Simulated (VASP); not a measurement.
# Cs4Te2O2F7 (a cell with a defect) in VASP: further runs

Cs4Te2O2F7 (a cell with a defect) is run at these levels: PBEsol; tasks: single point.

All numbers are computed with VASP 6.6.1; they aren't measurements. Logs are shortened: lines on timing, memory, paths and dates and some standing lists are left out, and cuts for length are marked.

## Step 1: The cell of the first run

The cell holds a defect, 15 atoms: a = 8.049 Å, b = 8.049 Å, c = 7.171 Å, α = 90.00°, β = 90.00°, γ = 130.85°.

## Step 2: Single point, PBEsol

Input file INCAR:

```
SYSTEM = Cs4Te2O2F7
ALGO = Normal
EDIFF = 1E-6
ENCUT = 520
GGA = PS
ISIF = 2
ISMEAR = -1
LASPH = .True.
LCHARG = .False.
LREAL = Auto
LWAVE = .False.
NBANDS = 68
NELM = 100
PREC = Accurate
SIGMA = 0.05
```

Input file KPOINTS:

```
k-points
0
Gamma
  2 2 1
  0 0 0
```

Input file POSCAR:

```
Cs4Te2O2F7
1.0
    3.3475000000     -7.3202000000      0.0000000000
    3.3475000000      7.3202000000      0.0000000000
    0.0000000000      0.0000000000      7.1709000000
Cs Te O F
4 2 2 7
Direct
    0.4788497270      0.5637791005      0.2375573498
    0.5568431832      0.4199753381      0.7484416182
    0.7787548561      0.2970330453      0.2606367402
    0.1990415220      0.7434528768      0.7564880280
    0.1044941081      0.8861257575      0.2576664017
    0.9024975172      0.1154561796      0.7563067397
    0.2458303708      0.7750508839      0.3011755847
    0.7068917974      0.1491201518      0.6939156870
    0.3329976823      0.1248066493      0.0306377163
    0.6439077757      0.8222908800      0.6084452440
    0.0753069931      0.3421986081      0.9703245060
    0.9135971258      0.7164850250      0.4663849726
    0.7020717497      0.9396608866      1.0266772651
    0.3848513164      0.1307872198      0.4113570124
    0.1290161381      0.3425895378      0.5428886193
```

Potentials or basis: VASP PAW PBE potentials, release 64 (Cs_sv, Te, O, F).

On the command line:

```bash
cat potpaw_PBE.64/Cs_sv/POTCAR potpaw_PBE.64/Te/POTCAR potpaw_PBE.64/O/POTCAR potpaw_PBE.64/F/POTCAR > POTCAR
mpirun -np 1 vasp_std > vasp.out
```

OUTCAR:

```text
SYSTEM = Cs4Te2O2F7
   EDIFF = 1E-6
   ENCUT = 520
   GGA = PS
   ISIF = 2
   ISMEAR = -1
   LASPH = .True.
   LREAL = Auto
   NELM = 100
   PREC = Accurate

 ion  position               nearest neighbor table
   1  0.479  0.564  0.238-
   2  0.557  0.420  0.748-
   3  0.779  0.297  0.261-
   4  0.199  0.743  0.756-
   5  0.104  0.886  0.258-   7 1.88  12 1.93  14 2.09   9 2.26
   6  0.902  0.115  0.756-   8 1.82  11 2.07  10 2.14  15 2.16  13 2.32
   7  0.246  0.775  0.301-   5 1.88
   8  0.707  0.149  0.694-   6 1.82
   9  0.333  0.125  0.031-   5 2.26
  10  0.644  0.822  0.608-   6 2.14
  11  0.075  0.342  0.970-   6 2.07
  12  0.914  0.716  0.466-   5 1.93
  13  0.702  0.940  0.027-   6 2.32
  14  0.385  0.131  0.411-   5 2.09
  15  0.129  0.343  0.543-   6 2.16

  LATTYP: Found a base centered orthorhombic cell.
 ALAT       =     6.6950000000
 B/A-ratio  =     2.1867662435
 C/A-ratio  =     1.0710828977

  Lattice vectors:

 A1 = (   3.3475000000,  -7.3202000000,   0.0000000000)
 A2 = (   3.3475000000,   7.3202000000,   0.0000000000)
 A3 = (   0.0000000000,   0.0000000000,   7.1709000000)

Analysis of symmetry for initial positions (statically):
=====================================================================
 Subroutine PRICEL returns:
 Original cell was already a primitive cell.

 Routine SETGRP: Setting up the symmetry group for a
 base centered orthorhombic supercell.

 Subroutine GETGRP returns: Found  1 space group operations
 (whereof  1 operations were pure point group operations)
 out of a pool of  8 trial point group operations.

The static configuration has the point symmetry C_1 .

Analysis of symmetry for dynamics (positions and initial velocities):
=====================================================================
 Subroutine PRICEL returns:
 Original cell was already a primitive cell.

 Routine SETGRP: Setting up the symmetry group for a
 base centered orthorhombic supercell.

 Subroutine GETGRP returns: Found  1 space group operations
 (whereof  1 operations were pure point group operations)
 out of a pool of  8 trial point group operations.

The dynamic configuration has the point symmetry C_1 .

 Subroutine INISYM returns: Found  1 space group operations
 (whereof  1 operations are pure point group operations),
 and found     1 'primitive' translations

----------------------------------------------------------------------------------------

                                     Primitive cell

  volume of cell :     351.4368

  direct lattice vectors                    reciprocal lattice vectors
     3.347500000 -7.320200000  0.000000000     0.149365198 -0.068304145  0.000000000
     3.347500000  7.320200000  0.000000000     0.149365198  0.068304145  0.000000000
     0.000000000  0.000000000  7.170900000     0.000000000  0.000000000  0.139452509

  length of vectors
     8.049290918  8.049290918  7.170900000     0.164241951  0.164241951  0.139452509

  position of ions in fractional coordinates (direct lattice)
     0.478849727  0.563779100  0.237557350
     0.556843183  0.419975338  0.748441618
     0.778754856  0.297033045  0.260636740
     0.199041522  0.743452877  0.756488028
     0.104494108  0.886125757  0.257666402
     0.902497517  0.115456180  0.756306740
     0.245830371  0.775050884  0.301175585
     0.706891797  0.149120152  0.693915687
     0.332997682  0.124806649  0.030637716
     0.643907776  0.822290880  0.608445244
     0.075306993  0.342198608  0.970324506
     0.913597126  0.716485025  0.466384973
     0.702071750  0.939660887  0.026677265
     0.384851316  0.130787220  0.411357012
     0.129016138  0.342589538  0.542888619

  ion indices of the primitive-cell ions
   primitive index   ion index
                 1           1
                 2           2
                 3           3
                 4           4
                 5           5
                 6           6
                 7           7
                 8           8
                 9           9
                10          10
                11          11
                12          12
                13          13
                14          14
                15          15

----------------------------------------------------------------------------------------

 KPOINTS: k-points

Automatic generation of k-mesh.
 Grid dimensions read from file:
 generate k-points for:    2    2    1

 Generating k-lattice:

  Cartesian coordinates                     Fractional coordinates (reciprocal lattice)
     0.074682599 -0.034152072  0.000000000     0.500000000  0.000000000  0.000000000
     0.074682599  0.034152072  0.000000000     0.000000000  0.500000000  0.000000000
     0.000000000  0.000000000  0.139452509     0.000000000  0.000000000  1.000000000

  Length of vectors
     0.082120976  0.082120976  0.139452509

  Shift w.r.t. Gamma in fractional coordinates (k-lattice)
     0.000000000  0.000000000  0.000000000

 Subroutine IBZKPT returns following result:
 ===========================================

 Found      4 irreducible k-points:

 Following reciprocal coordinates:
            Coordinates               Weight
  0.000000  0.000000  0.000000      1.000000
  0.500000 -0.000000  0.000000      1.000000
 -0.000000  0.500000  0.000000      1.000000
  0.500000  0.500000  0.000000      1.000000
   k-points           NKPTS =      4   k-points in BZ     NKDIM =      4   number of bands    NBANDS=     68
   number of dos      NEDOS =    301   number of ions     NIONS =     15
   total plane-waves  NPLWV = 194400
   dimension x,y,z NGX =    60 NGY =   60 NGZ =   54
   dimension x,y,z NGXF=   120 NGYF=  120 NGZF=  108
   ions per type =               4   2   2   7
   NGX,Y,Z   is equivalent  to a cutoff of  12.39, 12.39, 12.52 a.u.
   NGXF,Y,Z  is equivalent  to a cutoff of  24.78, 24.78, 25.04 a.u.
 SYSTEM =  Cs4Te2O2F7
   PREC   = accura    normal or accurate (medium, high low for compatibility)
   ISTART =      0    job   : 0-new  1-cont  2-samecut
   ICHARG =      2    charge: 1-file 2-atom 10-const
   ISPIN  =      1    spin polarized calculation?
   LNONCOLLINEAR =      F non collinear calculations
   LSORBIT =      F    spin-orbit coupling
   LASPH  =      T    aspherical Exc in radial PAW
   ENCUT  =  520.0 eV  38.22 Ry    6.18 a.u.  14.97 14.97 13.33*2*pi/ulx,y,z
   NELM   =    100;   NELMIN=  2; NELMDL= -5     # of ELM steps
   EDIFF  = 0.1E-05   stopping-criterion for ELM
   LREAL  =      T    real-space projection
   EDIFFG = 0.1E-04   stopping-criterion for IOM
   NSW    =      0    number of steps for IOM
   IBRION =     -1    ionic relax: 0-MD 1-quasi-New 2-CG
   NFREE  =      0    steps in history (QN), initial steepest desc. (CG)
   ISIF   =      2    stress and relaxation
   ISYM   =      2    0-nonsym 1-usesym 2-fastsym
   POTIM  = 0.5000    time-step for ionic-motion
   TEBEG  =    0.0;   TEEND  =   0.0 temperature during run
   PSTRESS=    0.0 pullay stress
   NELECT =     109.0000    total number of electrons
   NUPDOWN=      -1.0000    fix difference up-down
   EMIN   =  10.00;   EMAX   =-10.00  energy-range for DOS
   EFERMI =   0.00;   METHOD = LEGACY
   ISMEAR =    -1;   SIGMA  =   0.05  broadening in eV -4-tet -1-fermi 0-gaus
   EFERMI_NEDOS =   21; number of points for ismear=-14 and -15
   IALGO  =     38    algorithm
   IMIX   =      4    mixing-type and parameters
     AMIX     =   0.40;   BMIX     =  1.00
     AMIX_MAG =   1.60;   BMIX_MAG =  1.00
  volume/ion in A,a.u.               =      23.43       158.11
  Fermi-wavevector in a.u.,A,eV,Ry     =   1.108157  2.094113 16.708115  1.228012
  Thomas-Fermi vector in A             =   2.244680
   LORBIT       =      0    0 simple, 1 ext, 2 COOP (PROOUT), +10 PAW based schemes
   GGA     = PS    functional components
   LHFCALC =     F    Hartree Fock is set to
   AEXX    =    0.0000 exact exchange contribution
   IVDW    =     0    specifies the selected vdW correction
   LEPSILON=     F    determine dielectric tensor
   LRPA    =     F    only Hartree local field effects (RPA)
 non-spin polarized calculation
  energy-cutoff  :      520.00
  volume of cell :      351.44
 maximum number of plane-waves:      9488
 NGX is ok and might be reduce to    60
   NGX = 29   NGY = 29   NGZ = 27

 number of electron     109.0000028 magnetization

 Free energy of the ion-electron system (eV)
  ---------------------------------------------------
  ext. energy  EPLUGINS =         0.00000000
  ---------------------------------------------------
  free energy    TOTEN  =       -65.53598254 eV

  energy without entropy =      -65.46781201  energy(sigma->0) =      -65.50189727

 E-fermi :   2.6792     XC(G=0):  -8.5470

 val. band max:        2.6669355146   @ k =   0.5000   0.5000   0.0000
 cond. band min:       2.6934978429   @ k =   0.0000   0.0000   0.0000
 fundamental gap:      0.0265623283
 Fermi energy:         2.6791914442

 k-point     1 :       0.0000    0.0000    0.0000
  band No.  band energies     occupation
      1     -22.9120      2.00000
      2     -21.9723      2.00000
      3     -21.3898      2.00000
      4     -21.2934      2.00000
      5     -20.8844      2.00000
      6     -20.7767      2.00000
[... 58 lines left out ...]
     65       7.0347      0.00000
     66       7.3773      0.00000

 k-point     2 :       0.5000   -0.0000    0.0000
  band No.  band energies     occupation
      1     -22.9091      2.00000
      2     -21.9688      2.00000
      3     -21.3810      2.00000
      4     -21.3019      2.00000
      5     -20.8965      2.00000
      6     -20.7757      2.00000
[... 58 lines left out ...]
     65       7.3091      0.00000
     66       7.4025      0.00000

 k-point     3 :      -0.0000    0.5000    0.0000
  band No.  band energies     occupation
      1     -22.9091      2.00000
      2     -21.9690      2.00000
      3     -21.3819      2.00000
      4     -21.3000      2.00000
      5     -20.8956      2.00000
      6     -20.7765      2.00000
[... 58 lines left out ...]
     65       7.2839      0.00000
     66       7.3693      0.00000

 k-point     4 :       0.5000    0.5000    0.0000
  band No.  band energies     occupation
      1     -22.9119      2.00000
      2     -21.9720      2.00000
      3     -21.3883      2.00000
      4     -21.2951      2.00000
      5     -20.8832      2.00000
      6     -20.7776      2.00000
[... 58 lines left out ...]
     65       7.2068      0.00000
     66       7.4896      0.00000
 [bands above 66 left out]

------------------------ aborting loop because EDIFF is reached ----------------------------------------

  FORCE on cell =-STRESS in cart. coord.  units (eV):
  Direction    XX          YY          ZZ          XY          YZ          ZX
  --------------------------------------------------------------------------------------
  -------------------------------------------------------------------------------------
  Total        1.0622226     -0.8473672     -0.3926388      2.7167143      1.9844352     -0.8122910
  in kB        4.8426035     -3.8630917     -1.7900145     12.3853234      9.0469110     -3.7031818
  external PRESSURE =      -0.2701676 kB  Pullay stress =       0.0000000 kB

 VOLUME and BASIS-vectors are now :
 -----------------------------------------------------------------------------
  energy-cutoff  :      520.00
  volume of cell :      351.44
      direct lattice vectors                 reciprocal lattice vectors
     3.347500000 -7.320200000  0.000000000     0.149365198 -0.068304145  0.000000000
     3.347500000  7.320200000  0.000000000     0.149365198  0.068304145  0.000000000
     0.000000000  0.000000000  7.170900000     0.000000000  0.000000000  0.139452509

 POSITION                                       TOTAL-FORCE (eV/Angst)
 -----------------------------------------------------------------------------------
      3.49020      0.62170      1.70350        -0.217042      0.580472      0.329091
      3.26990     -1.00190      5.36700        -0.077076     -0.019186     -0.324608
      3.60120     -3.52630      1.86900        -0.255562     -0.655756     -0.001859
      3.15500      3.98520      5.42470         0.520318     -0.460731     -0.150493
      3.31610      5.72170      1.84770         1.695274     -1.294841     -2.136471
      3.40760     -5.76130      5.42340        -2.037522      0.591348      0.215742
      3.41740      3.87400      2.15970        -0.688798      0.837484     -0.731967
      2.86550     -4.08300      4.97600         1.508850      0.521831      0.672674
      1.53250     -1.52400      0.21970        -0.366576     -0.137518      0.231857
      4.90810      1.30580      4.36310         0.102167     -0.994369      0.194578
      1.39760      1.95370      6.95810         0.334919      0.206031     -0.616872
      5.45670     -1.44290      3.34440        -1.554746      0.208285      1.779914
      5.49570      1.73920      0.19130         0.511297     -0.323659     -1.247370
      1.72610     -1.85980      2.94980         0.996140      0.928086      1.064120
      1.57870      1.56340      3.89300        -0.471644      0.012525      0.721666
 -----------------------------------------------------------------------------------
    total drift:                                0.004311     -0.007264      0.001663

  FREE ENERGIE OF THE ION-ELECTRON SYSTEM (eV)
  ---------------------------------------------------
  free  energy   TOTEN  =       -65.5359825397 eV

  energy  without entropy=      -65.4678120095  energy(sigma->0) =      -65.50189727
```

It took 4 min on 1 thread of Intel Xeon Platinum 8488C (Sapphire Rapids), shared host; peak memory 0.47 GiB.

Results:

| Quantity | Value |
| --- | --- |
| Free energy | -65.5360 eV |
| Pressure | 0.0 GPa |
| Largest force | 3.019 eV/Å |

Forces on the atoms (eV/Å):
```
Cs  -0.217  0.580  0.329
Cs  -0.077 -0.019 -0.325
Cs  -0.256 -0.656 -0.002
Cs   0.520 -0.461 -0.150
Te   1.695 -1.295 -2.136
Te  -2.038  0.591  0.216
O   -0.689  0.837 -0.732
O    1.509  0.522  0.673
F   -0.367 -0.138  0.232
F    0.102 -0.994  0.195
F    0.335  0.206 -0.617
F   -1.555  0.208  1.780
F    0.511 -0.324 -1.247
F    0.996  0.928  1.064
F   -0.472  0.013  0.722
```

Caveat: the k points lie up to 0.88 Å⁻¹ apart; the PAW data sets were made with another functional, which shifts forces and pressure a little; spin-orbit coupling is left out, which moves the levels of the heavy elements; an odd number of electrons without spin polarisation forces a metal; a magnetic or distorted state may lie lower.

(Part 1 of 2 ends here.)
